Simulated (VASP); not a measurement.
## LaB6: energy above the lowest point against volume scale, fitted and tested on a withheld row

System: LaB6, 1 La and 6 B in the cell, space group Pm-3m. From the study “LaB6 with r2SCAN: from relaxation to properties”.

Method: r2SCAN; plane waves and PAW (La, B) (VASP 6.6.1). Settings shared by all rows: PAW datasets (La, B), PAW release PBE 64, 5×5×5 k-mesh, ENCUT 420 eV, ISMEAR 0, SIGMA 0.05 eV. Spin-orbit coupling is left out, and with elements this heavy it would split and shift bands near the Fermi level. The k-sampling is coarse for a metal, so the Fermi level, pressures and the shape of the cell carry errors. With an odd electron count and no spin the cell is a metal by construction. Modes at Γ alone can't show that the crystal is stable at other wave vectors. No search among competing phases was made, and a listed structure need not be the one stable at ambient conditions. All values are for a static lattice at zero temperature.

Results; the value marked ? is withheld:

| volume scale | energy above the lowest point (meV/atom) |
| --- | --- |
| 0.94 | 23.18 |
| 0.96 | 9.99 |
| 0.98 | ? |
| 1 | 0.00 |
| 1.02 | 2.23 |
| 1.04 | 8.72 |
| 1.06 | 19.08 |

Q: Fit the rows given and predict the energy above the lowest point at volume scale = 0.98.

**Law.** Energy against volume follows the Birch–Murnaghan form, which is a polynomial in the Eulerian strain: third order, a cubic in t = (V/1)^(−2/3) − 1. In symbols, E = c0 + c1 t + c2 t² + c3 t³, with energy above the lowest point in meV/atom.

**Fit.** Least squares on 6 rows gives c0 = -0.0016412, c1 = 2.0369, c2 = 13114.8 and c3 = -2185.98.

| volume scale | t | computed | fit | computed − fit |
| --- | --- | --- | --- | --- |
| 0.94 | 0.042113 | 23.18 | 23.180 | 0.000 |
| 0.96 | 0.027588 | 9.99 | 9.991 | -0.001 |
| 1 | 0 | 0.00 | -0.002 | 0.002 |
| 1.02 | -0.013115 | 2.23 | 2.232 | -0.002 |
| 1.04 | -0.025808 | 8.72 | 8.719 | 0.001 |
| 1.06 | -0.038101 | 19.08 | 19.080 | 0.000 |

The slope vanishes at t = -7.77e-5, so the minimum lies at V = 1 × (1 + t)^(−3/2) = 1.

**Prediction.** At volume scale = 0.98, t = 0.01356, so the law predicts 2.432 meV/atom. The computed value is 2.43 meV/atom, within one unit of its last digit of the prediction. The row lies between fitted rows, so this is an interpolation. The miss is of the size of the rounding of the printed values.

Wall times in the study that this comes from, which may hold more runs than are used here (VASP, SCF, r2SCAN, LaB6, 7 atoms, k-mesh 5×5×5, cutoff 420 eV): 7 runs, 28 to 31 s each, on 4 MPI ranks of Intel Xeon Platinum 8259CL at 2.50GHz (Skylake/Cascade Lake), shared host.

[Hosts, paths, dates, database ids (printed as entryN), source tags and the programs' standing remarks are cut or masked in the printed files.]

[A measured line is paired with the nearest computed mode of its activity, which favours agreement.]

[In band tables of VASP the shares of atoms and orbitals are scaled to a sum of 1 inside the atoms' spheres.]
